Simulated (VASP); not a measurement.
# BeTe (F-43m) in VASP: notebook

The runs below take BeTe through single point, relaxation of cell and atoms, with PBEsol, PBE.

Program: VASP 6.6.1. These are calculated values, not measurements. Logs are shortened: lines on timing, memory, paths and dates and some standing lists are left out, and cuts for length are marked.

### 1 The cell of the first run

It takes space group F-43m (No. 216, cubic). Conventional cell: a = 5.605 Å, b = 5.605 Å, c = 5.605 Å, α = 90.00°, β = 90.00°, γ = 90.00°. Within 3.2 Å of Be (site symmetry -43m) lie 4 Te at 2.43 Å. Te (site symmetry -43m) has 4 Be at 2.43 Å within 3.2 Å.

### 2 Single point, PBEsol

INCAR reads:

```
PREC = Accurate ; ENCUT = 520
EDIFF = 1E-6 ; ISMEAR = 0
SIGMA = 0.02 ; LREAL = F
LASPH = T ; NELM = 60
ALGO = Normal ; ISIF = 2
LWAVE = F ; LCHARG = F
GGA = PS ; NBANDS = 11
```

KPOINTS reads:

```
Automatic mesh
0
Gamma
  8 8 8
```

POSCAR reads:

```
BeTe
1.0
    0.0000000000      2.8023968747      2.8023968747
    2.8023968747      0.0000000000      2.8023968747
    2.8023968747      2.8023968747      0.0000000000
Be Te
1 1
Direct
    0.0000000000      0.0000000000      0.0000000000
    0.7500000000      0.7500000000      0.7500000000
```

Potentials or basis: VASP PAW PBE potentials, release 64 (Be, Te).

On the command line:

```bash
> cat potpaw_PBE.64/Be/POTCAR potpaw_PBE.64/Te/POTCAR > POTCAR
> mpirun -np 1 vasp_std > vasp.out
```

OUTCAR:

```text
PREC = Accurate
   ENCUT = 520
   EDIFF = 1E-6
   ISMEAR = 0
   LREAL = F
   LASPH = T
   NELM = 60
   ISIF = 2
   GGA = PS

 ion  position               nearest neighbor table
   1  0.000  0.000  0.000-   2 2.43   2 2.43   2 2.43   2 2.43
   2  0.750  0.750  0.750-   1 2.43   1 2.43   1 2.43   1 2.43

  LATTYP: Found a face centered cubic cell.
 ALAT       =     5.6047937494

  Lattice vectors:

 A1 = (   0.0000000000,   2.8023968747,   2.8023968747)
 A2 = (   2.8023968747,   0.0000000000,   2.8023968747)
 A3 = (   2.8023968747,   2.8023968747,   0.0000000000)

Analysis of symmetry for initial positions (statically):
=====================================================================
 Subroutine PRICEL returns:
 Original cell was already a primitive cell.

 Routine SETGRP: Setting up the symmetry group for a
 face centered cubic supercell.

 Subroutine GETGRP returns: Found 24 space group operations
 (whereof 24 operations were pure point group operations)
 out of a pool of 48 trial point group operations.

The static configuration has the point symmetry T_d .

Analysis of symmetry for dynamics (positions and initial velocities):
=====================================================================
 Subroutine PRICEL returns:
 Original cell was already a primitive cell.

 Routine SETGRP: Setting up the symmetry group for a
 face centered cubic supercell.

 Subroutine GETGRP returns: Found 24 space group operations
 (whereof 24 operations were pure point group operations)
 out of a pool of 48 trial point group operations.

The dynamic configuration has the point symmetry T_d .

 Subroutine INISYM returns: Found 24 space group operations
 (whereof 24 operations are pure point group operations),
 and found     1 'primitive' translations

----------------------------------------------------------------------------------------

                                     Primitive cell

  volume of cell :      44.0168

  direct lattice vectors                    reciprocal lattice vectors
     0.000000000  2.802396875  2.802396875    -0.178418697  0.178418697  0.178418697
     2.802396875  0.000000000  2.802396875     0.178418697 -0.178418697  0.178418697
     2.802396875  2.802396875  0.000000000     0.178418697  0.178418697 -0.178418697

  length of vectors
     3.963187667  3.963187667  3.963187667     0.309030249  0.309030249  0.309030249

  position of ions in fractional coordinates (direct lattice)
     0.000000000  0.000000000  0.000000000
     0.750000000  0.750000000  0.750000000

  ion indices of the primitive-cell ions
   primitive index   ion index
                 1           1
                 2           2

----------------------------------------------------------------------------------------

 KPOINTS: Automatic mesh

Automatic generation of k-mesh.
 Grid dimensions read from file:
 generate k-points for:    8    8    8

 Generating k-lattice:

  Cartesian coordinates                     Fractional coordinates (reciprocal lattice)
    -0.022302337  0.022302337  0.022302337     0.125000000  0.000000000  0.000000000
     0.022302337 -0.022302337  0.022302337     0.000000000  0.125000000  0.000000000
     0.022302337  0.022302337 -0.022302337     0.000000000  0.000000000  0.125000000

  Length of vectors
     0.038628781  0.038628781  0.038628781

  Shift w.r.t. Gamma in fractional coordinates (k-lattice)
     0.000000000  0.000000000  0.000000000

 Subroutine IBZKPT returns following result:
 ===========================================

 Found     29 irreducible k-points:

 Following reciprocal coordinates:
            Coordinates               Weight
  0.000000  0.000000  0.000000      1.000000
  0.125000  0.000000  0.000000      8.000000
  0.250000  0.000000  0.000000      8.000000
  0.375000  0.000000  0.000000      8.000000
  0.500000  0.000000  0.000000      4.000000
  0.125000  0.125000  0.000000      6.000000
[... 16 lines left out ...]
  0.500000  0.250000  0.125000     48.000000
 -0.375000  0.250000  0.125000     24.000000
 [... further k-points ...]
   k-points           NKPTS =     29   k-points in BZ     NKDIM =     29   number of bands    NBANDS=     11
   number of dos      NEDOS =    301   number of ions     NIONS =      2
   total plane-waves  NPLWV =  27000
   dimension x,y,z NGX =    30 NGY =   30 NGZ =   30
   dimension x,y,z NGXF=    60 NGYF=   60 NGZF=   60
   ions per type =               1   1
   NGX,Y,Z   is equivalent  to a cutoff of  12.58, 12.58, 12.58 a.u.
   NGXF,Y,Z  is equivalent  to a cutoff of  25.17, 25.17, 25.17 a.u.
 SYSTEM =  unknown system
   PREC   = accura    normal or accurate (medium, high low for compatibility)
   ISTART =      0    job   : 0-new  1-cont  2-samecut
   ICHARG =      2    charge: 1-file 2-atom 10-const
   ISPIN  =      1    spin polarized calculation?
   LNONCOLLINEAR =      F non collinear calculations
   LSORBIT =      F    spin-orbit coupling
   LASPH  =      T    aspherical Exc in radial PAW
   ENCUT  =  520.0 eV  38.22 Ry    6.18 a.u.   7.37  7.37  7.37*2*pi/ulx,y,z
   NELM   =     60;   NELMIN=  2; NELMDL= -5     # of ELM steps
   EDIFF  = 0.1E-05   stopping-criterion for ELM
   LREAL  =      F    real-space projection
[... 7 lines left out ...]
   TEBEG  =    0.0;   TEEND  =   0.0 temperature during run
   PSTRESS=    0.0 pullay stress
   NELECT =       8.0000    total number of electrons
   NUPDOWN=      -1.0000    fix difference up-down
   EMIN   =  10.00;   EMAX   =-10.00  energy-range for DOS
   EFERMI =   0.00;   METHOD = LEGACY
   ISMEAR =     0;   SIGMA  =   0.02  broadening in eV -4-tet -1-fermi 0-gaus
   EFERMI_NEDOS =   21; number of points for ismear=-14 and -15
   IALGO  =     38    algorithm
   IMIX   =      4    mixing-type and parameters
     AMIX     =   0.40;   BMIX     =  1.00
     AMIX_MAG =   1.60;   BMIX_MAG =  1.00
  volume/ion in A,a.u.               =      22.01       148.52
  Fermi-wavevector in a.u.,A,eV,Ry     =   0.927325  1.752390 11.700074  0.859931
  Thomas-Fermi vector in A             =   2.053382
   LORBIT       =      0    0 simple, 1 ext, 2 COOP (PROOUT), +10 PAW based schemes
   GGA     = PS    functional components
   LHFCALC =     F    Hartree Fock is set to
   AEXX    =    0.0000 exact exchange contribution
   IVDW    =     0    specifies the selected vdW correction
   LEPSILON=     F    determine dielectric tensor
   LRPA    =     F    only Hartree local field effects (RPA)
 non-spin polarized calculation
 Gauss-broadening in eV      SIGMA  =   0.02
  energy-cutoff  :      520.00
  volume of cell :       44.02
 maximum number of plane-waves:      1243
 NGX is ok and might be reduce to    30
   NGX = 15   NGY = 15   NGZ = 15

 number of electron       7.9999999 magnetization

 Free energy of the ion-electron system (eV)
  ---------------------------------------------------
  ext. energy  EPLUGINS =         0.00000000
  ---------------------------------------------------
  free energy    TOTEN  =        -8.21581818 eV

  energy without entropy =       -8.21581818  energy(sigma->0) =       -8.21581818

 E-fermi :   5.3041     XC(G=0):  -9.2594

 val. band max:        5.1663986880   @ k =   0.0000   0.0000   0.0000
 cond. band min:       6.9839026532   @ k =   0.5000   0.5000   0.0000
 fundamental gap:      1.8175039652
 Fermi energy:         5.3041060820

 k-point     1 :       0.0000    0.0000    0.0000
  band No.  band energies     occupation
      1      -7.2629      2.00000
      2       5.1664      2.00000
      3       5.1664      2.00000
      4       5.1664      2.00000
      5       8.7535      0.00000
      6       8.7535      0.00000
      7       8.7535      0.00000
      8       9.0032      0.00000
      9      13.3788      0.00000
     10      15.4389      0.00000
     11      15.4389      0.00000

 k-point     2 :       0.1250    0.0000    0.0000
  band No.  band energies     occupation
      1      -7.1117      2.00000
      2       3.8184      2.00000
      3       4.9239      2.00000
      4       4.9239      2.00000
      5       8.6883      0.00000
      6       9.1049      0.00000
      7       9.1049      0.00000
      8      10.3109      0.00000
      9      13.7979      0.00000
     10      14.4448      0.00000
     11      14.4448      0.00000

 k-point     3 :       0.2500    0.0000    0.0000
  band No.  band energies     occupation
      1      -6.6935      2.00000
      2       1.7712      2.00000
      3       4.4747      2.00000
      4       4.4747      2.00000
      5       8.4698      0.00000
      6       9.6369      0.00000
      7       9.6369      0.00000
      8      12.2153      0.00000
      9      14.1018      0.00000
     10      14.1640      0.00000
     11      14.1640      0.00000

 k-point     4 :       0.3750    0.0000    0.0000
  band No.  band energies     occupation
      1      -6.1583      2.00000
      2       0.1515      2.00000
      3       4.1311      2.00000
      4       4.1311      2.00000
      5       8.2995      0.00000
      6       9.7547      0.00000
      7       9.7547      0.00000
      8      12.8935      0.00000
      9      14.9189      0.00000
     10      15.2373      0.00000
     11      15.2373      0.00000

 k-point     5 :       0.5000    0.0000    0.0000
  band No.  band energies     occupation
      1      -5.8769      2.00000
      2      -0.5024      2.00000
      3       4.0079      2.00000
      4       4.0079      2.00000
      5       8.2393      0.00000
      6       9.7163      0.00000
      7       9.7163      0.00000
      8      12.8266      0.00000
      9      16.0662      0.00000
     10      16.6853      0.00000
     11      16.6853      0.00000
[... 211 lines left out ...]
 k-point    21 :       0.5000    0.5000    0.0000
  band No.  band energies     occupation
      1      -5.3710      2.00000
      2      -0.0411      2.00000
      3       2.4533      2.00000
      4       2.4533      2.00000
      5       6.9839      0.00000
      6       7.7593      0.00000
      7      14.9650      0.00000
      8      14.9650      0.00000
      9      16.7612      0.00000
     10      18.2373      0.00000
     11      18.6062      0.00000

 k-point    22 :       0.3750    0.2500    0.1250
  band No.  band energies     occupation
      1      -6.3472      2.00000
      2       1.5254      2.00000
      3       2.8525      2.00000
      4       3.9067      2.00000
      5       8.7038      0.00000
      6      10.0478      0.00000
      7      10.4696      0.00000
      8      11.4755      0.00000
      9      14.2354      0.00000
     10      15.6736      0.00000
     11      16.3222      0.00000

 k-point    23 :       0.5000    0.2500    0.1250
  band No.  band energies     occupation
      1      -5.8711      2.00000
      2       0.4438      2.00000
      3       2.3084      2.00000
      4       3.4362      2.00000
      5       9.1477      0.00000
      6       9.8258      0.00000
      7      11.0623      0.00000
      8      12.0972      0.00000
      9      15.0065      0.00000
     10      15.4841      0.00000
     11      17.3916      0.00000

 k-point    24 :      -0.3750    0.2500    0.1250
  band No.  band energies     occupation
      1      -5.6295      2.00000
      2      -0.0663      2.00000
      3       2.2001      2.00000
      4       3.2059      2.00000
      5       9.3040      0.00000
      6       9.5200      0.00000
      7      11.8679      0.00000
      8      12.9288      0.00000
      9      13.6099      0.00000
     10      16.7251      0.00000
     11      17.0327      0.00000

 [... further k-points ...]

------------------------ aborting loop because EDIFF is reached ----------------------------------------

  FORCE on cell =-STRESS in cart. coord.  units (eV):
  Direction    XX          YY          ZZ          XY          YZ          ZX
  --------------------------------------------------------------------------------------
  -------------------------------------------------------------------------------------
  Total        0.0714888      0.0714888      0.0714888      0.0000000     -0.0000000      0.0000000
  in kB        2.6021341      2.6021341      2.6021341      0.0000000     -0.0000000      0.0000000
  external PRESSURE =       2.6021341 kB  Pullay stress =       0.0000000 kB

 VOLUME and BASIS-vectors are now :
 -----------------------------------------------------------------------------
  energy-cutoff  :      520.00
  volume of cell :       44.02
      direct lattice vectors                 reciprocal lattice vectors
     0.000000000  2.802396875  2.802396875    -0.178418697  0.178418697  0.178418697
     2.802396875  0.000000000  2.802396875     0.178418697 -0.178418697  0.178418697
     2.802396875  2.802396875  0.000000000     0.178418697  0.178418697 -0.178418697

 POSITION                                       TOTAL-FORCE (eV/Angst)
 -----------------------------------------------------------------------------------
      0.00000      0.00000      0.00000        -0.000000     -0.000000     -0.000000
      4.20360      4.20360      4.20360         0.000000      0.000000      0.000000
 -----------------------------------------------------------------------------------
    total drift:                               -0.000000     -0.000000     -0.000000

  FREE ENERGIE OF THE ION-ELECTRON SYSTEM (eV)
  ---------------------------------------------------
  free  energy   TOTEN  =        -8.2158181796 eV

  energy  without entropy=       -8.2158181796  energy(sigma->0) =       -8.21581818
```

Run time: 19 s. Hardware: 1 thread of Intel Xeon 8259CL, shared host; peak memory 0.17 GiB.

Results:

```
Free energy            : -8.2158 eV
Pressure               : 0.3 GPa
Band gap on the k mesh : 1.82 eV (least direct gap 3.59 eV)
```

Caveat: the PAW data sets were made with another functional, which shifts forces and pressure a little; spin-orbit coupling is left out, which moves the levels of the heavy elements.

### 3 Relaxation of cell and atoms, PBEsol

This run uses another cell than the first one, of 22.70 Å³/atom.

INCAR reads:

```
SYSTEM = BeTe
PREC = Accurate
ENCUT = 600
EDIFF = 1E-6
ISMEAR = 0
SIGMA = 0.02
LREAL = .False.
LASPH = .True.
NELM = 80
ALGO = Normal
ISIF = 3
LWAVE = .False.
LCHARG = .False.
GGA = PS
IBRION = 2
NSW = 80
EDIFFG = -0.005
```

KPOINTS reads:

```
regular mesh
0
Gamma
  8 8 8
  0 0 0
```

POSCAR reads:

```
BeTe
1.0
    0.0000000000      2.8314587876      2.8314587876
    2.8314587876      0.0000000000      2.8314587876
    2.8314587876      2.8314587876      0.0000000000
Be Te
1 1
Direct
    0.0000000000      0.0000000000      0.0000000000
    0.7500000000      0.7500000000      0.7500000000
```

Potentials or basis: VASP PAW PBE potentials, release 64 (Be, Te).

On the command line:

```bash
> cat potpaw_PBE.64/Be/POTCAR potpaw_PBE.64/Te/POTCAR > POTCAR
> mpirun -np 1 vasp_std > vasp.out
```

Wall time 44 s (1 thread of Intel Xeon 8259CL, shared host); peak memory 0.18 GiB.

It converged, with:

```
Free energy                           : -8.2160 eV
Relaxed volume                        : 22.10 Å³/atom
Relaxed cell                          : a = 3.968 Å, b = 3.968 Å, c = 3.968 Å, α = 60.00°, β = 60.00°, γ = 60.00°
Space group after relaxing (to 0.1 Å) : F-43m (No. 216)
Energy gained by relaxing             : 3.0 meV/atom
Ionic steps                           : 3
Pressure after relaxing               : 0.0 GPa
Band gap on the k mesh                : 1.83 eV (least direct gap 3.59 eV)
```

The path:
| step | energy change (eV) | largest force (eV/Å) | pressure (GPa) | volume (Å³) |
| --- | --- | --- | --- | --- |
| 1 | 0.0000 | 0.0000 | -1.54 | 45.40 |
| 2 | -0.0057 | 0.0000 | 0.29 | 43.99 |
| 3 | -0.0059 | 0.0000 | 0.01 | 44.19 |

Final structure:
```cif
data_structure
_symmetry_space_group_name_H-M 'P 1'
_symmetry_Int_Tables_number 1
_cell_length_a 3.9684
_cell_length_b 3.9684
_cell_length_c 3.9684
_cell_angle_alpha 60.000
_cell_angle_beta 60.000
_cell_angle_gamma 60.000
_cell_volume 44.19
loop_
_atom_site_label
_atom_site_type_symbol
_atom_site_fract_x
_atom_site_fract_y
_atom_site_fract_z
_atom_site_occupancy
Be1 Be 0.00000 0.00000 0.00000 1
Te1 Te 0.75000 0.75000 0.75000 1
```

Levels at points of the mesh, in eV from the valence-band top:
| k point | band 1 | band 2 | band 3 | band 4 | band 5 | band 6 | band 7 | band 8 |
| --- | --- | --- | --- | --- | --- | --- | --- | --- |
| (0.00, 0.00, 0.00) | -12.40 | 0.00 | 0.00 | 0.00 | 3.59 | 3.59 | 3.59 | 3.81 |
| (0.50, 0.00, 0.00) | -11.03 | -5.64 | -1.15 | -1.15 | 3.06 | 4.55 | 4.55 | 7.66 |
| (0.50, 0.50, 0.00) | -10.52 | -5.19 | -2.70 | -2.70 | 1.83 | 2.60 | 9.77 | 9.77 |

Caveat: the PAW data sets were made with another functional, which shifts forces and pressure a little; spin-orbit coupling is left out, which moves the levels of the heavy elements. A k mesh can miss the band edges.

[end of part 1 of 2]
